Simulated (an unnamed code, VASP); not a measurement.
## Cross-check of GaAs between VASP and the unnamed code

Aim: how closely do two programs agree when they are given the same cell, functional and k mesh? The structure shown is the end of the unnamed-code relaxation below.

Main program and level: unnamed code; plane waves, with VASP 6.6.1 beside it; PBE.

## (1) The structure

It takes space group Imm2 (No. 44, orthorhombic). Conventional cell: a = 4.062 Å, b = 4.144 Å, c = 5.698 Å, α = 90.00°, β = 90.00°, γ = 90.00°. Nearest to Ga lie 4 As at 2.49 to 2.51 Å. As has 4 Ga at 2.49 to 2.51 Å nearest. Farther neighbours are not listed.

## (2) the unnamed code: relaxation, PBE

The unnamed code runs on its PAW soft_1 files.

This run makes the geometry at which the two programs are then compared.

Input file input.yaml:

```yaml
crystal:
  lattice:
    - [0.0289461547, 2.9014599693, 2.8609977329]
    - [2.9014599693, 0.0289461547, 2.8609977329]
    - [2.930406124, 2.930406124, 0.0]
  atoms:
    - { symbol: Ga, position: [-0.0006284641, -0.0006284641, 0.0006284641] }
    - { symbol: As, position: [0.7506284641, 0.7506284641, 0.7493715359] }
  conventional_axes: [[0, 0, 1], [1, -1, 0], [1, 1, -1]]
kpoints:
  mp_grid: { grid: [12, 12, 12] }
hamiltonian:
  xc: pbe
  pseudopotentials: { kind: paw, paw: { folder: soft_1 } }
scf:
  occupations: { method: gaussian, width: 0.02 }
output:
  forces: true
  stress: true
  eigenvalues: true
relax:
  adjacent_minimum: "off"
  f_tol: 0.001
  max_steps: 60
  cell: { stress_tol: 0.01, fix: [a, angles] }
```

Run with:

```sh
$ dft run input.yaml --threads 4 --pin off --max-ram 10240MiB --backend cpu --events-out ev --progress --plain --runs-dir out
```

Numbers of over 12 decimals in the logs are rounded to 6 here.

What it wrote:

```text
Engine: dft, aarch64-unknown-linux-gnu
Pseudopotentials: kind: paw
Pseudopotential: Ga, paw, valence charge 13, recommended cutoff 420 eV (normal), soft_1/Ga.paw
Pseudopotential: As, paw, valence charge 15, recommended cutoff 420 eV (normal), soft_1/As.paw
Functional definition: PBE
  parameter kappa = 0.804
  parameter beta = 0.066725
  exchange = pbe_x(kappa = kappa, mu = beta*pi^2/3)
  correlation = pbe_c(beta = beta)
Crystal: 2 atoms, lattice volume = 48.166 Å³
Basis set: ecut = 420 eV, 941 PW (Γ), exchange–correlation on 60×60×60 points (8 copies of the dense FFT grid, shifted against one another)
Bands: 18, of which v1, the nominal top of the filled ones, is band 14 counted from 1 (13 counted from 0)
Symmetry: 4 space group operations
Space group: Imm2 (ITA 44), of the structure as read, at distance tolerance 3.6e-5 Å
k-points: 280 of 1728 (time reversal used)
Non-local potential: Ga, projectors of the file, l = 0: 2, l = 1: 2, l = 2: 3, l = 3: 1
Non-local potential: As, projectors of the file, l = 0: 2, l = 1: 2, l = 2: 3, l = 3: 1
PAW form: soft (Blöchl's): semilocal exchange-correlation on the pseudo side does not see the compensation charge
PAW one-centre angular grid: Ga, 590 points (default); XC on 64 Gauss nodes
PAW one-centre angular grid: As, 590 points (default); XC on 64 Gauss nodes
Initial density: superposition of atomic densities (chi_scale 0.1, normalization cell, long waves kept (reshape's long-wave potential 0.00 eV rms))
Initial wavefunctions: pseudopotential atomic-orbital guess
Functional: x = pbe(κ = 0.804, μ = 0.219515), c = pbe(β = 0.066725)
SCF iter   1: F=—  HF=-8639.948002 eV  |F-HF|=—  |Δ(HF+E_count)|=         —  Δρ=4.15e-2  dr2=4.54e-1  ethr=3.10e-3  ⟨swp⟩=6.0  Hψ=23760  notcnv=0
preconditioner: auto → none  [insulator: Δε(μ)=0.087 eV  Ē_g=15.438 eV  σ=0.020 eV  W_gap=1.00  n_scr=14 (ndim 8)  ℏωp=22.7 eV  f_vac=0.007  D(μ)=0.00/eV (n_scr^D=0)  ε∞_Penn≈3.2]
SCF iter   2: F=—  HF=-8639.880551 eV  |F-HF|=—  |Δ(HF+E_count)|=   6.75e-2  Δρ=1.77e-2  dr2=8.45e-2  ethr=1.62e-3  ⟨swp⟩=2.0  Hψ=8399  notcnv=0
SCF iter   3: F=—  HF=-8639.875955 eV  |F-HF|=—  |Δ(HF+E_count)|=   4.60e-3  Δρ=6.06e-3  dr2=1.17e-2  ethr=3.02e-4  ⟨swp⟩=2.0  Hψ=8683  notcnv=0
SCF iter   4: F=—  HF=-8639.866731 eV  |F-HF|=—  |Δ(HF+E_count)|=   9.22e-3  Δρ=8.43e-4  dr2=1.17e-4  ethr=4.18e-5  ⟨swp⟩=3.0  Hψ=9300  notcnv=0
SCF iter   5: F=—  HF=-8639.866816 eV  |F-HF|=—  |Δ(HF+E_count)|=   8.56e-5  Δρ=2.37e-4  dr2=2.01e-5  ethr=4.19e-7  ⟨swp⟩=2.0  Hψ=8960  notcnv=0
SCF iter   6: F=—  HF=-8639.866819 eV  |F-HF|=—  |Δ(HF+E_count)|=   2.64e-6  Δρ=6.42e-5  dr2=1.25e-6  ethr=7.16e-8  ⟨swp⟩=2.0  Hψ=8960  notcnv=0
SCF iter   7: F=-8639.866819 eV  HF=-8639.866819 eV  |F-HF|=3.59e-8  |Δ(HF+E_count)|=   2.44e-7  Δρ=1.03e-5  dr2=3.84e-8  ethr=3.57e-10  ⟨swp⟩=6.2  Hψ=26100  notcnv=0
SCF 1 converged in 7 iterations: F = -8639.866819 eV  dr2 = 3.84e-8
  greatest PAW one-centre occupation: 0.999 electrons in one spin orbital (limit 2), on the As atom at site 1 (counted from 0), in its partial waves of l = 2
relax step   1: F+E_penalty+E_count = -8639.86681913 eV  Δ(F+E_penalty+E_count) = +0.000e0 eV  max|allowed force component| = 5.522e-2 eV/Å  Δτ_max = 0.0000 Å  P = -0.877 GPa  Ω = 48.166 Å³  fix = [a, alpha, beta, gamma]  reactions: a -2.229 GPa  (7 SCF iters, dr2 threshold 1.00e-7 eV, accepted)
[...]
relax step   2: F+E_penalty+E_count = -8639.86727705 eV  Δ(F+E_penalty+E_count) = -4.579e-4 eV  max|allowed force component| = 3.416e-3 eV/Å  Δτ_max = 0.0035 Å  P = -0.658 GPa  Ω = 47.970 Å³  energy of the carried Pulay correction = +3.854e-5 eV  fix = [a, alpha, beta, gamma]  reactions: a -1.981 GPa  (4 SCF iters, dr2 threshold 2.00e-7 eV, accepted)
[...]
relax step   3: F+E_penalty+E_count = -8639.86728795 eV  Δ(F+E_penalty+E_count) = -1.090e-5 eV  max|allowed force component| = 7.635e-4 eV/Å  Δτ_max = 0.0000 Å  P = -0.649 GPa  Ω = 47.962 Å³  energy of the carried Pulay correction = +4.013e-5 eV  fix = [a, alpha, beta, gamma]  reactions: a -1.954 GPa  (4 SCF iters, dr2 threshold 6.44e-9 eV, accepted)
[...]
relax step   4: F+E_penalty+E_count = -8639.86724802 eV  Δ(F+E_penalty+E_count) = +3.992e-5 eV  max|allowed force component| = 7.732e-4 eV/Å  Δτ_max = 0.0000 Å  P = -0.649 GPa  Ω = 47.962 Å³  fix = [a, alpha, beta, gamma]  reactions: a -1.954 GPa  stress off target by 3.86e-3 GPa on what of the cell is left free  SCF on the basis re-selected at this cell (its energy is not comparable with the rows above)  (6 SCF iters)
basis re-selected at this cell: Δ(F+E_penalty+E_count) = +3.992e-5 eV, ΔP = -0.000 GPa vs the last step (what re-selecting the basis moved, of the pressure what is left beyond the Pulay correction that the steps carried, after the strain that the cell walked since its last selection, with what the two solves' SCF thresholds leave and, on support functions, any second-order correction that the steps lacked; it is no m [...]
SCF converged after 6 iterations
Free energy (F): -8639.867248 eV
Harris-Foulkes:  -8639.867248 eV  (|F-HF|=0.00e0)
Internal energy: -8639.867248 eV  (E = F + TS)
E sigma→0 (E₀):  -8639.867248 eV
Entropy (-TS):   -0.000000 eV (-0.000 meV/atom)
Fermi energy:    7.224081 eV
--- Per-component energies (eV) ---
  E_band       = -337.867578
  E_kinetic    = 208.322129
  E_local      = -3744.459994  (includes V_loc(G=0)·N_el)
  E_nonlocal   = -486.533833
  E_hartree    = 2166.263026
  E_xc         = -133.203572
  E_vxc        = -129.010489  (∫ρ·V_xc dr)
  E_paw        = -4004.621418  (= ΣΔE_a)
  E_vpaw       = -518.711216  (= ΣTr[D̂ρ^β])
  E_aug_tail   = -0.000207  (compensation charges beyond the density's cutoff)
  E_ewald      = -2645.633379
  E_smearing   = -0.000000  (= −TS)
  E_closure    = 0.000000  (closes the sum)
  Σ components = -8639.867248   (vs F -8639.867248, Δ=0.00e0)
--- Forces (eV/Å), atoms counted from 1 ---
  atom   1  Ga    -0.00000000     0.00000000    -0.00077317
  atom   2  As    -0.00000000     0.00000000     0.00077317
  max |Σ_I F_I| component: 5.43e-11 eV/Å
--- Stress (GPa, compression-positive) ---
       -0.975904      -0.978313       0.000000
       -0.978313      -0.975904       0.000000
        0.000000       0.000000       0.003862
  P = ⅓ Tr σ = -0.6493 GPa (-6.493 kbar)
--- Band table (eV; the first three rows and the last of 280) ---
  k-point 0: bands = [... 10 lower, -5.1617, 7.0591, 7.1689, 7.1827, 7.2653, 10.7927, 10.8524, 10.9948]
  k-point 1: bands = [... 10 lower, -5.0882, 5.8071, 7.0688, 7.0785, 8.2161, 10.9100, 11.0139, 11.1434]
  k-point 2: bands = [... 10 lower, -4.8744, 4.4070, 6.8298, 6.8429, 8.5898, 11.2928, 11.4744, 11.6622]
  k-point 279: bands = [... 10 lower, -2.8791, 0.6805, 4.5045, 4.7110, 8.5499, 8.8478, 16.8203, 16.9134]
--- Relaxed structure (3 steps of the walk, 3 accepted, 1 SCFs on fresh bases) ---
  F+E_penalty+E_count = -8639.86724802 eV   max|allowed force component| = 7.732e-4 eV/Å   (the final SCF, on the basis selected at the relaxed cell)
  cell:  # Å, volume = 47.9624 Å³
    - [0.029027, 2.901379, 2.849088]
    - [2.901379, 0.029027, 2.849088]
    - [2.930406124, 2.930406124, 9.467664652620062e-19]
  atoms:
    - { symbol: Ga, position: [-0.0012434, -0.0012434, 0.0012434] }
    - { symbol: As, position: [0.751243, 0.751243, 0.748757] }
```

Elapsed: 20 s, on 4 threads of Arm Neoverse V2, shared host; peak memory 0.59 GiB.

Reading the cycles: dr2 is the Hartree energy of the density residual (eV), the measure of convergence; HF is the Harris–Foulkes estimate of the energy, which meets the free energy F at convergence.

## (3) VASP: single point, PBE, pair 1

The same cell, functional, mesh and smearing now go to VASP, with its own data sets.

Lines of VASP's logs that name or quote its potential files are left out.

Input file INCAR:

```
SYSTEM = GaAs
PREC = Accurate
ENCUT = 500
EDIFF = 1E-06
NELM = 120
ISMEAR = 0
SIGMA = 0.02
LREAL = .FALSE.
ALGO = Normal
GGA = PE
NBANDS = 15
LORBIT = 11
LWAVE = .FALSE.
LCHARG = .FALSE.
ISIF = 2
LASPH = .TRUE.
GGA_COMPAT = .FALSE.
KPAR = 2
```

Input file POSCAR:

```
GaAs
1.0
    0.0290271220      2.9013790020      2.8490877852
    2.9013790020      0.0290271220      2.8490877852
    2.9304061240      2.9304061240      0.0000000000
Ga As
1 1
Direct
    0.9987566036      0.9987566036      0.0012433964
    0.7512433964      0.7512433964      0.7487566036
```

Input file KPOINTS:

```
Automatic mesh
0
Gamma
12 12 12
0 0 0
```

PAW data sets: Ga_d and As (PBE family, release 64).

Run with:

```sh
$ mpirun -np 2 vasp_std
```

What it wrote:

```text
[banner, memory and clock lines left out]
running    2 mpi-ranks, on    1 nodes
 distrk:  each k-point on    1 cores,    2 groups
 distr:  one band on    1 cores,    1 groups

 POSCAR found type information on POSCAR GaAs
 POSCAR found :  2 types and       2 ions
 LDA part: xc-table for (Slater+PW92), standard interpolation
 POSCAR, INCAR and KPOINTS ok, starting setup
 FFT: planning ... GRIDC
 FFT: planning ... GRID_SOFT
 FFT: planning ... GRID
 WAVECAR not read
 entering main loop
       N       E                     dE             d eps       ncg     rms          rms(c)
DAV:   1     0.822582796163E+02    0.82258E+02   -0.88672E+03  8582   0.159E+03
DAV:   2    -0.184189835012E+01   -0.84100E+02   -0.80441E+02  9513   0.313E+02
DAV:   3    -0.831491017946E+01   -0.64730E+01   -0.64360E+01 10283   0.690E+01
DAV:   4    -0.841737777692E+01   -0.10247E+00   -0.10245E+00 10271   0.975E+00
DAV:   5    -0.841881914837E+01   -0.14414E-02   -0.14413E-02 10673   0.103E+00    0.273E+00
DAV:   6    -0.828561803213E+01    0.13320E+00   -0.22403E-01 13035   0.791E+00    0.163E+00
DAV:   7    -0.826942435286E+01    0.16194E-01   -0.58057E-02 10615   0.173E+00    0.554E-01
DAV:   8    -0.827030371042E+01   -0.87936E-03   -0.96424E-03 10542   0.116E+00    0.912E-02
DAV:   9    -0.827070826538E+01   -0.40455E-03   -0.95902E-04 10206   0.400E-01    0.539E-02
DAV:  10    -0.827077270942E+01   -0.64444E-04   -0.68090E-05 10914   0.775E-02    0.291E-02
DAV:  11    -0.827082703636E+01   -0.54327E-04   -0.79939E-05  9590   0.675E-02    0.379E-03
DAV:  12    -0.827082742991E+01   -0.39355E-06   -0.12723E-06  8748   0.154E-02
   1 F= -.82708274E+01 E0= -.82708273E+01  d E =-.199659E-06
```

OUTCAR, selected parts (step 3):

```text
ion  position               nearest neighbor table
   1  0.999  0.999  0.001-   2 2.49   2 2.49   2 2.51   2 2.51
   2  0.751  0.751  0.749-   1 2.49   1 2.49   1 2.51   1 2.51

  LATTYP: Found a body centered orthorhombic cell.
 ALAT       =     4.0621189846
 B/A-ratio  =     1.0202113969
 C/A-ratio  =     1.4027593953

 Subroutine GETGRP returns: Found  4 space group operations
 (whereof  4 operations were pure point group operations)

The static configuration has the point symmetry C_2v.

 Found    280 irreducible k-points:

   k-points           NKPTS =    280   k-points in BZ     NKDIM =    280   number of bands    NBANDS=     15

   dimension x,y,z NGX =    30 NGY =   30 NGZ =   30
   dimension x,y,z NGXF=    60 NGYF=   60 NGZF=   60

   ENCUT  =  500.0 eV  36.75 Ry    6.06 a.u.   7.41  7.41  7.56*2*pi/ulx,y,z

   NELECT =      18.0000    total number of electrons

 k-points in reciprocal lattice and weights: Automatic mesh
   0.00000000  0.00000000  0.00000000       0.001
   0.08333333  0.00000000  0.00000000       0.002
   0.16666667  0.00000000  0.00000000       0.002
   0.25000000  0.00000000  0.00000000       0.002
   0.33333333  0.00000000  0.00000000       0.002
   0.41666667  0.00000000  0.00000000       0.002
   0.50000000  0.00000000  0.00000000       0.001
   0.08333333  0.08333333  0.00000000       0.001
   0.16666667  0.08333333  0.00000000       0.002
[...]
0.25000000  0.25000000  0.50000000       0.001
  -0.25000000  0.25000000  0.50000000       0.001

 average (electrostatic) potential at core
       1 -66.8632       2 -50.8283

 E-fermi :   3.4596

 k-point     1 :       0.0000    0.0000    0.0000
  band No.  band energies     occupation
    ...
      5     -11.2543      2.00000
      6      -8.9248      2.00000
      7       3.2947      2.00000
      8       3.4047      1.99990
      9       3.4186      1.99629
     10       3.5006      0.00381
     11       7.0189      0.00000
     12       7.0780      0.00000
     13       7.2204      0.00000
     14      10.7974      0.00000
    ...

 k-point     2 :       0.0833    0.0000    0.0000
  band No.  band energies     occupation
    ...
      5     -11.2543      2.00000
      6      -8.8486      2.00000
      7       2.1231      2.00000
      8       3.1872      2.00000
      9       3.3324      2.00000
     10       4.4239      0.00000
     11       7.1787      0.00000
     12       7.2411      0.00000
     13       7.3281      0.00000
     14      11.2657      0.00000
    ...

 k-point     3 :       0.1667    0.0000    0.0000
  band No.  band energies     occupation
    ...
      5     -11.2543      2.00000
      6      -8.6267      2.00000
      7       0.7284      2.00000
      8       2.9328      2.00000
      9       3.0854      2.00000
     10       4.7253      0.00000
     11       7.5364      0.00000
     12       7.6494      0.00000
     13       7.9347      0.00000
     14      12.1487      0.00000
    ...

  Total       -0.2527009     -0.2527009      0.0399452     -0.2926106      0.0000000      0.0000000
  in kB       -8.4414312     -8.4414312      1.3343632     -9.7746074      0.0000000      0.0000000
  external PRESSURE =      -5.1828331 kB  Pullay stress =       0.0000000 kB

  energy-cutoff  :      500.00
  volume of cell :       47.96
      direct lattice vectors                 reciprocal lattice vectors
     0.029027122  2.901379002  2.849087785    -0.174073380  0.174073380  0.175494768
     2.901379002  0.029027122  2.849087785     0.174073380 -0.174073380  0.175494768
     2.930406124  2.930406124  0.000000000     0.170624814  0.170624814 -0.175494768

 POSITION                                       TOTAL-FORCE (eV/Angst)
 -----------------------------------------------------------------------------------
      2.93041      2.93041      5.69109         0.000000      0.000000     -0.001589
      4.39561      4.39561      4.28072         0.000000      0.000000      0.001589
 -----------------------------------------------------------------------------------
    total drift:                               -0.000001     -0.000001     -0.000032

  FREE ENERGIE OF THE ION-ELECTRON SYSTEM (eV)
  ---------------------------------------------------
  free  energy   TOTEN  =        -8.2708274299 eV

  energy  without entropy=       -8.2708272303  energy(sigma->0) =       -8.27082733

 total charge
# of ion       s       p       d       tot
------------------------------------------
    1        0.884   0.743   9.984  11.611
    2        1.216   1.554   0.027   2.797
--------------------------------------------------
tot          2.100   2.297  10.011  14.408

[... 3 further parts left out ...]
```

The run ends at a pressure of -0.52 GPa, with forces up to 0.0016 eV/Å.

## (4) Comparison

Known differences besides the potentials themselves: the data sets hold 28 valence electrons in the unnamed code (on its PAW soft_1 files) and 18 in VASP; the cutoff is 420 eV in the unnamed code and 500 eV in VASP; the unnamed code's pressure holds a Pulay correction, VASP's none. Total energies have different zeros and are not compared.

Compared:

```
              quantity  unnamed  VASP  difference
        pressure (GPa)   -0.65  -0.52       -0.13
gap on the k mesh (eV)   0.083  0.082      +0.001
```

A gap on the mesh is an upper bound, since the band edges may lie between its points.

## (5) the unnamed code: relaxation, PBE

This run makes the geometry at which the two programs are then compared. The cell compared in this pair holds 48.23 Å³, against 47.96 Å³ for the pair before.

The structure compared here is the end of the unnamed-code relaxation.

input.yaml, the sections that differ from step 2:

```yaml
crystal:
  lattice:
    - [0.0433918579, 2.9157437379, 2.8490877852]
    - [2.9157437379, 0.0433918579, 2.8490877852]
    - [2.9591355958, 2.9591355958, 0.0]
  atoms:
    - { symbol: Ga, position: [-0.0012433964, -0.0012433964, 0.0012433964] }
    - { symbol: As, position: [0.7512433964, 0.7512433964, 0.7487566036] }
  conventional_axes: [[0, 0, 1], [1, -1, 0], [1, 1, -1]]
# kpoints, hamiltonian, scf, output, relax: as in step 2
```

Run with:

```sh
$ dft run input.yaml --threads 4 --pin off --max-ram 10240MiB --backend cpu --events-out ev --progress --plain --runs-dir out
```

What it wrote:

```text
[...]
Crystal: 2 atoms, lattice volume = 48.433 Å³
Basis set: ecut = 420 eV, 941 PW (Γ), exchange–correlation on 60×60×60 points (8 copies of the dense FFT grid, shifted against one another)
Bands: 18, of which v1, the nominal top of the filled ones, is band 14 counted from 1 (13 counted from 0)
Symmetry: 4 space group operations
[...]
k-points: 280 of 1728 (time reversal used)
[...]
--- Relaxed structure (3 steps of the walk, 3 accepted, 1 SCFs on fresh bases) ---
[...]
cell:  # Å, volume = 48.2265 Å³
    - [0.043407, 2.915728, 2.836990]
    - [2.915728, 0.043407, 2.836990]
    - [2.9591355958, 2.9591355958, -9.792753666413012e-19]
  atoms:
    - { symbol: Ga, position: [-0.0018415, -0.0018415, 0.0018415] }
    - { symbol: As, position: [0.751842, 0.751842, 0.748158] }
[key lines of the parts left out:]
SCF converged after 6 iterations
Free energy (F): -8639.860198 eV
Fermi energy:    7.172103 eV
P = ⅓ Tr σ = -0.9490 GPa (-9.490 kbar)
```

Elapsed: 20 s, on 4 threads of Arm Neoverse V2, shared host; peak memory 0.59 GiB.

## (6) VASP: single point, PBE, pair 2

The same cell, functional, mesh and smearing now go to VASP, with its own data sets.

INCAR is that of step 3.

Input file POSCAR:

```
GaAs
1.0
    0.0434072568      2.9157283390      2.8369898459
    2.9157283390      0.0434072568      2.8369898459
    2.9591355958      2.9591355958      0.0000000000
Ga As
1 1
Direct
    0.9981584978      0.9981584978      0.0018415022
    0.7518415022      0.7518415022      0.7481584978
```

KPOINTS is that of step 3.

Run with:

```sh
$ mpirun -np 2 vasp_std
```

What it wrote:

```text
[... set-up lines as in an earlier step ...]
 entering main loop
       N       E                     dE             d eps       ncg     rms          rms(c)
DAV:   1     0.810155382413E+02    0.81016E+02   -0.88178E+03  8496   0.158E+03
DAV:   2    -0.205533428133E+01   -0.83071E+02   -0.79677E+02  9646   0.307E+02
DAV:   3    -0.831023603814E+01   -0.62549E+01   -0.62334E+01  9996   0.682E+01
DAV:   4    -0.841009287262E+01   -0.99857E-01   -0.99830E-01 10445   0.965E+00
[...]
DAV:  10    -0.826396795968E+01   -0.64728E-04   -0.68194E-05 10863   0.773E-02    0.289E-02
DAV:  11    -0.826402212976E+01   -0.54170E-04   -0.79419E-05  9681   0.676E-02    0.369E-03
DAV:  12    -0.826402254578E+01   -0.41602E-06   -0.13609E-06  8747   0.160E-02
   1 F= -.82640225E+01 E0= -.82640225E+01  d E =-.812400E-07
```

OUTCAR, selected parts (step 6):

```text
  Total       -0.3901689     -0.3901689      0.0392940     -0.4295426      0.0000000      0.0000000
  in kB      -12.9621683    -12.9621683      1.3054244    -14.2702362      0.0000000      0.0000000
  external PRESSURE =      -8.2063041 kB  Pullay stress =       0.0000000 kB

 POSITION                                       TOTAL-FORCE (eV/Angst)
 -----------------------------------------------------------------------------------
      2.95914      2.95914      5.66353        -0.000000     -0.000000     -0.001973
      4.43870      4.43870      4.26593         0.000000      0.000000      0.001973
 -----------------------------------------------------------------------------------
    total drift:                               -0.000013     -0.000013     -0.000431

  FREE ENERGIE OF THE ION-ELECTRON SYSTEM (eV)
  ---------------------------------------------------
  free  energy   TOTEN  =        -8.2640225458 eV

  energy  without entropy=       -8.2640224645  energy(sigma->0) =       -8.26402251

[... 1 part as in an earlier step ...]

[... 2 further parts left out ...]
[key lines of the parts left out:]
E-fermi :   3.4280
```

The run ends at a pressure of -0.82 GPa, with forces up to 0.0020 eV/Å.

[end of part 1 of 2]

[Lines on the potential files, build, host, timing and source positions are cut from VASP's logs without a mark.]

[Logs are printed without paths, hosts, clocks, repeated set-up lines and the standing remarks that a program may print on its own settings, such as how far it seeks lower states.]

[Hosts, paths, dates, database ids (printed as entryN), source tags and the programs' standing remarks are cut or masked in the printed files.]

[VASP runs that did not converge can be left out without a line of their own.]
